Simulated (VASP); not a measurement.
# LaZn (Pm-3m) in VASP: electric field gradients with PBE

Aim: the electric field gradients of LaZn with PBE.

Everything below comes from runs of VASP 6.6.1. Logs are shortened: lines on timing, memory, paths and dates and some standing lists are left out, and cuts for length are marked.

## 1. The undisturbed crystal

Symmetry: Pm-3m, No. 221, cubic system. Conventional cell: a = 3.756 Å, b = 3.756 Å, c = 3.756 Å, α = 90.00°, β = 90.00°, γ = 90.00°. Around La (site symmetry m-3m) lie 8 Zn at 3.25 Å. Zn (site symmetry m-3m) is surrounded by 8 La at 3.25 Å.

The cell comes from a database or a generator and needn't be the stable form of this composition.

## 2. Electric field gradients, PBE (equal xy, yz and zx shear strains of +3 %, PAW files)

Input file INCAR:

```
PREC = Accurate
ENCUT = 520
EDIFF = 1E-8
ISMEAR = -1
SIGMA = 0.08
LREAL = False
LASPH = True
NELM = 100
ALGO = Fast
ISIF = 2
LWAVE = False
LCHARG = False
GGA = PE
LEFG = True
NBANDS = 18
```

Input file KPOINTS:

```
Automatic mesh
0
Gamma
  9 9 9
```

Input file POSCAR:

```
LaZn
1.0
    3.7562224400      0.0563433366      0.0563433366
    0.0563433366      3.7562224400      0.0563433366
    0.0563433366      0.0563433366      3.7562224400
La Zn
1 1
Direct
    0.0000000000      0.0000000000      0.0000000000
    0.5000000000      0.5000000000      0.5000000000
```

Potentials or basis: VASP PAW PBE potentials, release 64 (La, Zn).

Run with:

```console
$ cat potpaw_PBE.64/La/POTCAR potpaw_PBE.64/Zn/POTCAR > POTCAR
$ mpirun -np 1 vasp_std > vasp.out
```

OUTCAR:

```text
PREC = Accurate
   ENCUT = 520
   EDIFF = 1E-8
   ISMEAR = -1
   LREAL = False
   LASPH = True
   NELM = 100
   ISIF = 2
   GGA = PE

 ion  position               nearest neighbor table
   1  0.000  0.000  0.000-   2 3.22   2 3.22   2 3.22   2 3.22   2 3.22   2 3.22   2 3.35   2 3.35

   2  0.500  0.500  0.500-   1 3.22   1 3.22   1 3.22   1 3.22   1 3.22   1 3.22   1 3.35   1 3.35

  LATTYP: Found a trigonal (rhomboedric) cell.
 ALAT       =     3.7570674950
 COS(alpha) =     0.0302114049

  Lattice vectors:

 A1 = (   3.7562224400,   0.0563433366,   0.0563433366)
 A2 = (   0.0563433366,   3.7562224400,   0.0563433366)
 A3 = (   0.0563433366,   0.0563433366,   3.7562224400)

Analysis of symmetry for initial positions (statically):
=====================================================================
 Subroutine PRICEL returns:
 Original cell was already a primitive cell.

 Routine SETGRP: Setting up the symmetry group for a
 trigonal (rhombohedral) supercell.

 Subroutine GETGRP returns: Found 12 space group operations
 (whereof 12 operations were pure point group operations)
 out of a pool of 12 trial point group operations.

The static configuration has the point symmetry D_3d.

Analysis of symmetry for dynamics (positions and initial velocities):
=====================================================================
 Subroutine PRICEL returns:
 Original cell was already a primitive cell.

 Routine SETGRP: Setting up the symmetry group for a
 trigonal (rhombohedral) supercell.

 Subroutine GETGRP returns: Found 12 space group operations
 (whereof 12 operations were pure point group operations)
 out of a pool of 12 trial point group operations.

The dynamic configuration has the point symmetry D_3d.

 Subroutine INISYM returns: Found 12 space group operations
 (whereof 12 operations are pure point group operations),
 and found     1 'primitive' translations

----------------------------------------------------------------------------------------

                                     Primitive cell

  volume of cell :      52.9619

  direct lattice vectors                    reciprocal lattice vectors
     3.756222440  0.056343337  0.056343337     0.266342998 -0.003936103 -0.003936103
     0.056343337  3.756222440  0.056343337    -0.003936103  0.266342998 -0.003936103
     0.056343337  0.056343337  3.756222440    -0.003936103 -0.003936103  0.266342998

  length of vectors
     3.757067495  3.757067495  3.757067495     0.266401161  0.266401161  0.266401161

  position of ions in fractional coordinates (direct lattice)
     0.000000000  0.000000000  0.000000000
     0.500000000  0.500000000  0.500000000

  ion indices of the primitive-cell ions
   primitive index   ion index
                 1           1
                 2           2

----------------------------------------------------------------------------------------

 KPOINTS: Automatic mesh

Automatic generation of k-mesh.
 Grid dimensions read from file:
 generate k-points for:    9    9    9

 Generating k-lattice:

  Cartesian coordinates                     Fractional coordinates (reciprocal lattice)
     0.029593666 -0.000437345 -0.000437345     0.111111111  0.000000000  0.000000000
    -0.000437345  0.029593666 -0.000437345     0.000000000  0.111111111  0.000000000
    -0.000437345 -0.000437345  0.029593666     0.000000000  0.000000000  0.111111111

  Length of vectors
     0.029600129  0.029600129  0.029600129

  Shift w.r.t. Gamma in fractional coordinates (k-lattice)
     0.000000000  0.000000000  0.000000000

 Subroutine IBZKPT returns following result:
 ===========================================

 Found     85 irreducible k-points:

 Following reciprocal coordinates:
            Coordinates               Weight
  0.000000  0.000000  0.000000      1.000000
  0.111111 -0.000000 -0.000000      6.000000
  0.222222 -0.000000  0.000000      6.000000
  0.333333  0.000000  0.000000      6.000000
  0.444444 -0.000000  0.000000      6.000000
  0.111111  0.111111  0.000000      6.000000
[... 16 lines left out ...]
 -0.333333  0.333333  0.000000      6.000000
  0.444444  0.444444  0.000000      6.000000
 [... further k-points ...]
   k-points           NKPTS =     85   k-points in BZ     NKDIM =     85   number of bands    NBANDS=     18
   number of dos      NEDOS =    301   number of ions     NIONS =      2
   total plane-waves  NPLWV =  21952
   dimension x,y,z NGX =    28 NGY =   28 NGZ =   28
   dimension x,y,z NGXF=    56 NGYF=   56 NGZF=   56
   ions per type =               1   1
   NGX,Y,Z   is equivalent  to a cutoff of  12.39, 12.39, 12.39 a.u.
   NGXF,Y,Z  is equivalent  to a cutoff of  24.78, 24.78, 24.78 a.u.
 SYSTEM =  unknown system
   PREC   = accura    normal or accurate (medium, high low for compatibility)
   ISTART =      0    job   : 0-new  1-cont  2-samecut
   ICHARG =      2    charge: 1-file 2-atom 10-const
   ISPIN  =      1    spin polarized calculation?
   LNONCOLLINEAR =      F non collinear calculations
   LSORBIT =      F    spin-orbit coupling
   LASPH  =      T    aspherical Exc in radial PAW
   ENCUT  =  520.0 eV  38.22 Ry    6.18 a.u.   6.99  6.99  6.99*2*pi/ulx,y,z
   NELM   =    100;   NELMIN=  2; NELMDL= -5     # of ELM steps
   EDIFF  = 0.1E-07   stopping-criterion for ELM
   LREAL  =      F    real-space projection
   EDIFFG = 0.1E-06   stopping-criterion for IOM
   NSW    =      0    number of steps for IOM
   IBRION =     -1    ionic relax: 0-MD 1-quasi-New 2-CG
   NFREE  =      0    steps in history (QN), initial steepest desc. (CG)
   ISIF   =      2    stress and relaxation
   ISYM   =      2    0-nonsym 1-usesym 2-fastsym
   POTIM  = 0.5000    time-step for ionic-motion
   TEBEG  =    0.0;   TEEND  =   0.0 temperature during run
   PSTRESS=    0.0 pullay stress
   NELECT =      23.0000    total number of electrons
   NUPDOWN=      -1.0000    fix difference up-down
   EMIN   =  10.00;   EMAX   =-10.00  energy-range for DOS
   EFERMI =   0.00;   METHOD = LEGACY
   ISMEAR =    -1;   SIGMA  =   0.08  broadening in eV -4-tet -1-fermi 0-gaus
   EFERMI_NEDOS =   21; number of points for ismear=-14 and -15
   IALGO  =     68    algorithm
   IMIX   =      4    mixing-type and parameters
     AMIX     =   0.40;   BMIX     =  1.00
     AMIX_MAG =   1.60;   BMIX_MAG =  1.00
  volume/ion in A,a.u.               =      26.48       178.70
  Fermi-wavevector in a.u.,A,eV,Ry     =   1.239737  2.342763 20.911446  1.536948
  Thomas-Fermi vector in A             =   2.374208
   LORBIT       =      0    0 simple, 1 ext, 2 COOP (PROOUT), +10 PAW based schemes
   GGA     = PE    functional components
   LHFCALC =     F    Hartree Fock is set to
   AEXX    =    0.0000 exact exchange contribution
   IVDW    =     0    specifies the selected vdW correction
   LEPSILON=     F    determine dielectric tensor
   LRPA    =     F    only Hartree local field effects (RPA)
 non-spin polarized calculation
 RMM-DIIS sequential band-by-band and
  energy-cutoff  :      520.00
  volume of cell :       52.96
 maximum number of plane-waves:      1457
   NGX = 13   NGY = 13   NGZ = 13

 number of electron      23.0000028 magnetization

 Free energy of the ion-electron system (eV)
  ---------------------------------------------------
  ext. energy  EPLUGINS =         0.00000000
  ---------------------------------------------------
  free energy    TOTEN  =        -6.63621781 eV

  energy without entropy =       -6.58433222  energy(sigma->0) =       -6.61027501

 E-fermi :   6.2185     XC(G=0): -10.1035

 val. band max:        6.1991793390   @ k =   0.4444   0.3333   0.1111
 cond. band min:       6.2203506746   @ k =  -0.4444   0.2222   0.1111
 fundamental gap:      0.0211713356
 Fermi energy:         6.2185315196

 k-point     1 :       0.0000    0.0000    0.0000
  band No.  band energies     occupation
      1     -26.6084      2.00000
      2     -10.0075      2.00000
      3     -10.0075      2.00000
      4      -9.9643      2.00000
      5      -0.8266      2.00000
      6      -0.8266      2.00000
[... 10 lines left out ...]
     17       8.1431      0.00000
     18       8.3778      0.00000

 k-point     2 :       0.1111   -0.0000   -0.0000
  band No.  band energies     occupation
      1     -26.6007      2.00000
      2     -10.1005      2.00000
      3      -9.9990      2.00000
      4      -9.9675      2.00000
      5      -0.8212      2.00000
      6      -0.8053      2.00000
[... 10 lines left out ...]
     17       8.1310      0.00000
     18       8.1513      0.00000
[... 442 lines left out ...]
 k-point    24 :       0.4444    0.4444    0.0000
  band No.  band energies     occupation
      1     -26.4822      2.00000
      2     -10.6494      2.00000
      3     -10.6247      2.00000
      4      -9.8451      2.00000
      5      -0.8041      2.00000
      6      -0.7723      2.00000
[... 10 lines left out ...]
     17       8.4301      0.00000
     18       8.5062      0.00000

 [... further k-points ...]
[... 5 lines left out ...]
  --------------------------------------------------------------------------------------
  -------------------------------------------------------------------------------------
  Total        0.1820759      0.1820759      0.1820759     -0.2998779     -0.2998779     -0.2998779
  in kB        5.5080695      5.5080695      5.5080695     -9.0717572     -9.0717572     -9.0717572
  external PRESSURE =       5.5080695 kB  Pullay stress =       0.0000000 kB

 VOLUME and BASIS-vectors are now :
 -----------------------------------------------------------------------------
  energy-cutoff  :      520.00
  volume of cell :       52.96
      direct lattice vectors                 reciprocal lattice vectors
     3.756222440  0.056343337  0.056343337     0.266342998 -0.003936103 -0.003936103
     0.056343337  3.756222440  0.056343337    -0.003936103  0.266342998 -0.003936103
     0.056343337  0.056343337  3.756222440    -0.003936103 -0.003936103  0.266342998

 POSITION                                       TOTAL-FORCE (eV/Angst)
 -----------------------------------------------------------------------------------
      0.00000      0.00000      0.00000        -0.000000     -0.000000      0.000000
      1.93445      1.93445      1.93445         0.000000      0.000000      0.000000
 -----------------------------------------------------------------------------------
    total drift:                                0.000000      0.000000      0.000000

  FREE ENERGIE OF THE ION-ELECTRON SYSTEM (eV)
  ---------------------------------------------------
  free  energy   TOTEN  =        -6.6362178054 eV

  energy  without entropy=       -6.5843322159  energy(sigma->0) =       -6.61027501

 Electric field gradients (V/A^2)
---------------------------------------------------------------------
 ion       V_xx      V_yy      V_zz      V_xy      V_xz      V_yz
---------------------------------------------------------------------
   1      -0.000    -0.000     0.000     4.868     4.868     4.868
   2       0.000    -0.000    -0.000    -2.935    -2.935    -2.935
---------------------------------------------------------------------

 Electric field gradients after diagonalization (V/A^2)
 (convention: |V_zz| > |V_xx| > |V_yy|)
----------------------------------------------------------------------
 ion       V_xx      V_yy      V_zz     asymmetry (V_yy - V_xx)/ V_zz
----------------------------------------------------------------------
   1      -4.868    -4.868     9.736       0.000
   2       2.935     2.935    -5.871       0.000
----------------------------------------------------------------------

           NMR quadrupolar parameters

 Cq : quadrupolar parameter    Cq=e*Q*V_zz/h
 eta: asymmetry parameters     (V_yy - V_xx)/ V_zz
 Q  : nuclear electric quadrupole moment in mb (millibarn)
----------------------------------------------------------------------
 ion       Cq(MHz)       eta       Q (mb)
----------------------------------------------------------------------
   1       0.024       0.000       1.000
   2      -0.014       0.000       1.000
----------------------------------------------------------------------
```

It took 4.4 min on 1 thread of AMD EPYC 7R13 (Zen 3), shared host; peak memory 0.21 GiB.

What came out:

* Free energy: -6.6362 eV
* Pressure: 0.6 GPa
* Band gap on the k mesh: none (metal or under the smearing width)

Stress tensor (GPa, compression positive):
```
 0.55 -0.91 -0.91
-0.91  0.55 -0.91
-0.91 -0.91  0.55
```

Levels at points of the mesh, in eV from the Fermi level:
| k point | band 9 | band 10 | band 11 | band 12 | band 13 | band 14 | band 15 | band 16 |
| --- | --- | --- | --- | --- | --- | --- | --- | --- |
| (0.00, 0.00, 0.00) | -6.88 | -6.01 | -0.38 | -0.38 | 1.72 | 1.75 | 1.75 | 1.92 |

Electric field gradients, principal values (V/Å²):
| atom | Vxx | Vyy | Vzz |
| --- | --- | --- | --- |
| 1 La | -4.868 | -4.868 | 9.736 |
| 2 Zn | 2.935 | 2.935 | -5.871 |
